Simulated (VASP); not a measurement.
# GdAl2Ge2 (C2/m) in VASP: single point with PBEsol+U

Aim: the single point of GdAl2Ge2 with PBEsol+U.

Program: VASP 6.6.1. These are calculated values, not measurements. Logs are shortened: lines on timing, memory, paths and dates and some standing lists are left out, and cuts for length are marked.

## Step 1: The cell of the first run

Symmetry: C2/m, No. 12, monoclinic system. Conventional cell: a = 7.293 Å, b = 4.268 Å, c = 6.736 Å, α = 90.00°, β = 90.22°, γ = 90.00°. Within 4.0 Å of Gd (site symmetry 2/m) lie 6 Ge at 3.01 to 3.02 Å and 6 Al at 3.41 to 3.45 Å. Al (site symmetry m) has 4 Ge at 2.53 to 2.56 Å and 3 Al at 3.10 to 3.11 Å and 3 Gd at 3.41 to 3.45 Å within 3.5 Å. Within 3.3 Å of Ge (site symmetry m) lie 4 Al at 2.53 to 2.56 Å and 3 Gd at 3.01 to 3.02 Å.

## Step 2: Single point, PBEsol+U, collinear spin, ferromagnetic start

Contents of INCAR:

```
PREC = Accurate
ENCUT = 520
EDIFF = 1E-7
ISMEAR = -1
SIGMA = 0.1
LREAL = F
LASPH = T
NELM = 150
ALGO = Normal
ISIF = 2
LWAVE = F
LCHARG = T
ISPIN = 2
MAGMOM = 7.83 -0.01 -0.01 -0.02 -0.02
LORBIT = 11
LMAXMIX = 6
LDAU = T
LDAUTYPE = 2
LDAUL = 3 -1 -1
LDAUU = 6 0 0
LDAUJ = 0 0 0
LDAUPRINT = 1
GGA = PS
LVHAR = T
NELECT = 52.2
NBANDS = 38
KPAR = 4
```

Contents of KPOINTS:

```
regular mesh
0
Gamma
  12 12 6
```

Contents of POSCAR:

```
GdAl2Ge2
1.0
    3.6466220802     -2.1341314476      0.0000000000
    3.6466220802      2.1341314476      0.0000000000
   -0.0260516523      0.0000000000      6.7363629076
Gd Al Ge
1 2 2
Direct
    0.0000000000      0.0000000000      0.5000000000
    0.3320139900      0.3320139900      0.8582480400
    0.6679860100      0.6679860100      0.1417519600
    0.3326557700      0.3326557700      0.2380065900
    0.6673442300      0.6673442300      0.7619934100
```

Potentials or basis: VASP PAW PBE potentials, release 64 (Gd, Al, Ge_d).

On the command line:

```console
> cat potpaw_PBE.64/Gd/POTCAR potpaw_PBE.64/Al/POTCAR potpaw_PBE.64/Ge_d/POTCAR > POTCAR
> mpirun -np 4 vasp_std > vasp.out
```

OUTCAR:

```text
PREC = Accurate
   ENCUT = 520
   EDIFF = 1E-7
   ISMEAR = -1
   LREAL = F
   LASPH = T
   NELM = 150
   ISIF = 2
   ISPIN = 2
   LORBIT = 11
   GGA = PS
   NELECT = 52.2

 ion  position               nearest neighbor table
   1  0.000  0.000  0.500-   4 3.01   5 3.01   5 3.02   5 3.02   4 3.02   4 3.02   2 3.41   3 3.41
                             2 3.45   3 3.45   2 3.45   3 3.45
   2  0.332  0.332  0.858-   5 2.53   5 2.53   5 2.53   4 2.56   3 3.10   3 3.11   3 3.11   1 3.41
                             1 3.45   1 3.45
   3  0.668  0.668  0.142-   4 2.53   4 2.53   4 2.53   5 2.56   2 3.10   2 3.11   2 3.11   1 3.41
                             1 3.45   1 3.45
   4  0.333  0.333  0.238-   3 2.53   3 2.53   3 2.53   2 2.56   1 3.01   1 3.02   1 3.02
   5  0.667  0.667  0.762-   2 2.53   2 2.53   2 2.53   3 2.56   1 3.01   1 3.02   1 3.02

  LATTYP: Found a base centered monoclinic cell.
 ALAT       =     7.2932441604
 B/A-ratio  =     0.5852351575
 C/A-ratio  =     0.9236511399
 COS(beta)  =    -0.0038672883

  Lattice vectors:

 A1 = (   3.6466220802,  -2.1341314476,   0.0000000000)
 A2 = (   3.6466220802,   2.1341314476,   0.0000000000)
 A3 = (  -0.0260516523,   0.0000000000,   6.7363629076)

Analysis of symmetry for initial positions (statically):
=====================================================================
 Subroutine PRICEL returns:
 Original cell was already a primitive cell.

 Routine SETGRP: Setting up the symmetry group for a
 base centered monoclinic supercell.

 Subroutine GETGRP returns: Found  4 space group operations
 (whereof  4 operations were pure point group operations)
 out of a pool of  4 trial point group operations.

The static configuration has the point symmetry C_2h.

Analysis of symmetry for dynamics (positions and initial velocities):
=====================================================================
 Subroutine PRICEL returns:
 Original cell was already a primitive cell.

 Routine SETGRP: Setting up the symmetry group for a
 base centered monoclinic supercell.

 Subroutine GETGRP returns: Found  4 space group operations
 (whereof  4 operations were pure point group operations)
 out of a pool of  4 trial point group operations.

The dynamic configuration has the point symmetry C_2h.

Analysis of structural, dynamic, and magnetic symmetry:
=====================================================================
 Subroutine PRICEL returns:
 Original cell was already a primitive cell.

 Routine SETGRP: Setting up the symmetry group for a
 base centered monoclinic supercell.

 Subroutine GETGRP returns: Found  4 space group operations
 (whereof  4 operations were pure point group operations)
 out of a pool of  4 trial point group operations.

The overall configuration has the point symmetry C_2h.

 Subroutine INISYM returns: Found  4 space group operations
 (whereof  4 operations are pure point group operations),
 and found     1 'primitive' translations
[... 141 lines left out ...]

atom =   1  type =  1  l = 3

 onsite density matrix

spin component  1

  0.9904  0.0000  0.0000  0.0000  0.0000  0.0000  0.0000
  0.0000  0.9904  0.0000  0.0000  0.0000  0.0000  0.0000
  0.0000  0.0000  0.9902  0.0000  0.0000  0.0000  0.0000
  0.0000  0.0000  0.0000  0.9902 -0.0000  0.0000  0.0001
  0.0000  0.0000  0.0000 -0.0000  0.9901 -0.0001 -0.0000
  0.0000  0.0000  0.0000  0.0000 -0.0001  0.9904 -0.0000
  0.0000  0.0000  0.0000  0.0001 -0.0000 -0.0000  0.9902

spin component  2

  0.0021 -0.0000  0.0000  0.0000  0.0000  0.0000  0.0000
 -0.0000  0.0047  0.0005  0.0000  0.0000  0.0000  0.0000
  0.0000  0.0005  0.0025  0.0000  0.0000  0.0000  0.0000
  0.0000  0.0000  0.0000  0.0025  0.0000  0.0000  0.0017
  0.0000  0.0000  0.0000  0.0000  0.0026 -0.0005  0.0000
  0.0000  0.0000  0.0000  0.0000 -0.0005  0.0049 -0.0000
  0.0000  0.0000  0.0000  0.0017  0.0000 -0.0000  0.0037

 occupancies and eigenvectors

  o =  0.0013  v =  0.0000  0.0000  0.0000  0.0000  0.0000  0.0000  0.0000  0.0000  0.0000  0.0000  0.8149  0.0051 -0.0007 -0.5796      0.0000  0.0000  0.0000  0.0000  0.0000  0.0000  0.0000  0.0000  0.0000  0.0000  0.0000  0.0000  0.0000  0.0000
  o =  0.0021  v =  0.0000  0.0000  0.0000  0.0000  0.0000  0.0000  0.0000  0.9993  0.0157 -0.0352  0.0000  0.0000  0.0000  0.0000      0.0000  0.0000  0.0000  0.0000  0.0000  0.0000  0.0000  0.0000  0.0000  0.0000  0.0000  0.0000  0.0000  0.0000
  o =  0.0024  v =  0.0000  0.0000  0.0000  0.0000  0.0000  0.0000  0.0000 -0.0377  0.2132 -0.9763  0.0000  0.0000  0.0000  0.0000      0.0000  0.0000  0.0000  0.0000  0.0000  0.0000  0.0000  0.0000  0.0000  0.0000  0.0000  0.0000  0.0000  0.0000
  o =  0.0025  v =  0.0000  0.0000  0.0000  0.0000  0.0000  0.0000  0.0000  0.0000  0.0000  0.0000 -0.0084  0.9764  0.2159 -0.0035      0.0000  0.0000  0.0000  0.0000  0.0000  0.0000  0.0000  0.0000  0.0000  0.0000  0.0000  0.0000  0.0000  0.0000
  o =  0.0048  v =  0.0000  0.0000  0.0000  0.0000  0.0000  0.0000  0.0000 -0.0079  0.9769  0.2136  0.0000  0.0000  0.0000  0.0000      0.0000  0.0000  0.0000  0.0000  0.0000  0.0000  0.0000  0.0000  0.0000  0.0000  0.0000  0.0000  0.0000  0.0000
  o =  0.0049  v =  0.0000  0.0000  0.0000  0.0000  0.0000  0.0000  0.0000  0.0000  0.0000  0.0000 -0.5794 -0.0019 -0.0268 -0.8146      0.0000  0.0000  0.0000  0.0000  0.0000  0.0000  0.0000  0.0000  0.0000  0.0000  0.0000  0.0000  0.0000  0.0000
  o =  0.0050  v =  0.0000  0.0000  0.0000  0.0000  0.0000  0.0000  0.0000  0.0000  0.0000  0.0000 -0.0135 -0.2161  0.9760 -0.0220      0.0000  0.0000  0.0000  0.0000  0.0000  0.0000  0.0000  0.0000  0.0000  0.0000  0.0000  0.0000  0.0000  0.0000
  o =  0.9901  v =  0.0000  0.0000  0.0000 -0.5760  0.4756  0.1164  0.6545  0.0000  0.0000  0.0000  0.0000  0.0000  0.0000  0.0000      0.0000  0.0000  0.0000  0.0000  0.0000  0.0000  0.0000  0.0000  0.0000  0.0000  0.0000  0.0000  0.0000  0.0000
  o =  0.9901  v =  0.0000  0.0000  0.0000  0.4167  0.8498  0.1616 -0.2795  0.0000  0.0000  0.0000  0.0000  0.0000  0.0000  0.0000      0.0000  0.0000  0.0000  0.0000  0.0000  0.0000  0.0000  0.0000  0.0000  0.0000  0.0000  0.0000  0.0000  0.0000
  o =  0.9901  v =  0.0556  0.1546 -0.9864  0.0000  0.0000  0.0000  0.0000  0.0000  0.0000  0.0000  0.0000  0.0000  0.0000  0.0000      0.0000  0.0000  0.0000  0.0000  0.0000  0.0000  0.0000  0.0000  0.0000  0.0000  0.0000  0.0000  0.0000  0.0000
  o =  0.9903  v =  0.0000  0.0000  0.0000 -0.7025  0.1048  0.0452 -0.7025  0.0000  0.0000  0.0000  0.0000  0.0000  0.0000  0.0000      0.0000  0.0000  0.0000  0.0000  0.0000  0.0000  0.0000  0.0000  0.0000  0.0000  0.0000  0.0000  0.0000  0.0000
  o =  0.9904  v =  0.0000  0.0000  0.0000  0.0321 -0.2017  0.9789  0.0007  0.0000  0.0000  0.0000  0.0000  0.0000  0.0000  0.0000      0.0000  0.0000  0.0000  0.0000  0.0000  0.0000  0.0000  0.0000  0.0000  0.0000  0.0000  0.0000  0.0000  0.0000
  o =  0.9904  v = -0.8020  0.5954  0.0482  0.0000  0.0000  0.0000  0.0000  0.0000  0.0000  0.0000  0.0000  0.0000  0.0000  0.0000      0.0000  0.0000  0.0000  0.0000  0.0000  0.0000  0.0000  0.0000  0.0000  0.0000  0.0000  0.0000  0.0000  0.0000
  o =  0.9904  v =  0.5948  0.7884  0.1571  0.0000  0.0000  0.0000  0.0000  0.0000  0.0000  0.0000  0.0000  0.0000  0.0000  0.0000      0.0000  0.0000  0.0000  0.0000  0.0000  0.0000  0.0000  0.0000  0.0000  0.0000  0.0000  0.0000  0.0000  0.0000

 number of electron      52.1999987 magnetization       7.2010852

 Free energy of the ion-electron system (eV)
  ---------------------------------------------------
  ext. energy  EPLUGINS =         0.00000000
  ---------------------------------------------------
  free energy    TOTEN  =       -30.81826946 eV

  energy without entropy =      -30.76554363  energy(sigma->0) =      -30.79190655

 E-fermi :   6.0294     XC(G=0): -10.5005

 val. band max:        6.0292499066   @ k =  -0.1667   0.0833   0.5000
 cond. band min:       6.0294362938   @ k =  -0.0833   0.1667   0.3333
 fundamental gap:      0.0001863871
 Fermi energy:         6.0293864580

 spin component 1

 k-point     1 :       0.0000    0.0000    0.0000
  band No.  band energies     occupation
      1     -39.8849      1.00000
      2     -18.4966      1.00000
      3     -18.4956      1.00000
      4     -18.4828      1.00000
      5     -18.4823      1.00000
      6     -18.4642      1.00000
[... 1961 lines left out ...]
     37      10.4820      0.00000
     38      12.1297      0.00000

 [... further k-points ...]

------------------------ aborting loop because EDIFF is reached ----------------------------------------

  FORCE on cell =-STRESS in cart. coord.  units (eV):
  Direction    XX          YY          ZZ          XY          YZ          ZX
  --------------------------------------------------------------------------------------
  -------------------------------------------------------------------------------------
  Total        1.5189820      1.1616558      0.3324573      0.0000000      0.0000000     -0.0028635
  in kB       23.2111048     17.7509120      5.0801797      0.0000000      0.0000000     -0.0437556
  external PRESSURE =      15.3473988 kB  Pullay stress =       0.0000000 kB

 VOLUME and BASIS-vectors are now :
 -----------------------------------------------------------------------------
  energy-cutoff  :      520.00
  volume of cell :      104.85
      direct lattice vectors                 reciprocal lattice vectors
     3.646622080 -2.134131448  0.000000000     0.137113194 -0.234287349  0.000530260
     3.646622080  2.134131448  0.000000000     0.137113194  0.234287349  0.000530260
    -0.026051652  0.000000000  6.736362908     0.000000000  0.000000000  0.148448059

 POSITION                                       TOTAL-FORCE (eV/Angst)
 -----------------------------------------------------------------------------------
     -0.01303      0.00000      3.36818         0.000000      0.000000      0.000000
      2.39910      0.00000      5.78147         0.028027     -0.000000     -0.114577
      4.86809      0.00000      0.95489        -0.028027     -0.000000      0.114577
      2.41994      0.00000      1.60330         0.043007     -0.000000      0.119219
      4.84725      0.00000      5.13306        -0.043007     -0.000000     -0.119219
 -----------------------------------------------------------------------------------
    total drift:                               -0.000000      0.000000     -0.000000

  FREE ENERGIE OF THE ION-ELECTRON SYSTEM (eV)
  ---------------------------------------------------
  free  energy   TOTEN  =       -30.8182694593 eV

  energy  without entropy=      -30.7655436327  energy(sigma->0) =      -30.79190655

 total charge

# of ion       s       p       d       f       tot
--------------------------------------------------
    1        2.023   5.582   0.618   6.949  15.172
    2        0.414   0.354   0.000   0.000   0.769
    3        0.414   0.354   0.000   0.000   0.769
    4        1.127   1.400  10.006   0.000  12.532
    5        1.127   1.400  10.006   0.000  12.532
--------------------------------------------------
tot          5.105   9.091  20.629   6.949  41.774

 magnetization (x)

# of ion       s       p       d       f       tot
--------------------------------------------------
    1       -0.003  -0.076   0.125   6.904   6.949
    2       -0.002  -0.003   0.000   0.000  -0.005
    3       -0.002  -0.003   0.000   0.000  -0.005
    4       -0.006  -0.020   0.003   0.000  -0.023
    5       -0.006  -0.020   0.003   0.000  -0.023
--------------------------------------------------
tot         -0.019  -0.122   0.131   6.904   6.894
```

Wall time 7.7 min (4 MPI ranks of Intel Xeon 6975P-C (Granite Rapids), shared host); peak memory 1.4 GiB.

What came out:

| Quantity | Value |
| --- | --- |
| Free energy | -30.8183 eV |
| Largest force | 0.127 eV/Å |
| Net moment | 7.20 μB per cell |
| Site moments | Gd +6.95; Al -0.01; Ge -0.02 μB |
| Valence electrons inside the program's atomic spheres | Gd 15.17; Al 0.77; Ge 12.53 |

Forces in eV/Å, atoms in the order of the input:
```
Gd   0.000  0.000  0.000
Al   0.028  0.000 -0.115
Al  -0.028  0.000  0.115
Ge   0.043  0.000  0.119
Ge  -0.043  0.000 -0.119
```

Eigenvalues of the final occupation matrices:
```csv
site,spin,trace,eigenvalues
site 1 f,1,6.93,0.99 0.99 0.99 0.99 0.99 0.99 0.99
site 1 f,2,0.02,0.00 0.00 0.00 0.00 0.00 0.00 0.01
```

Caveat: the cell carries a net charge on a neutralising background, which shifts energy and pressure; the cell is charged against a uniform background, so pressure and absolute levels hang on convention; the PAW data sets were made with another functional, which shifts forces and pressure a little; spin-orbit coupling is left out, which moves the levels of the heavy elements.
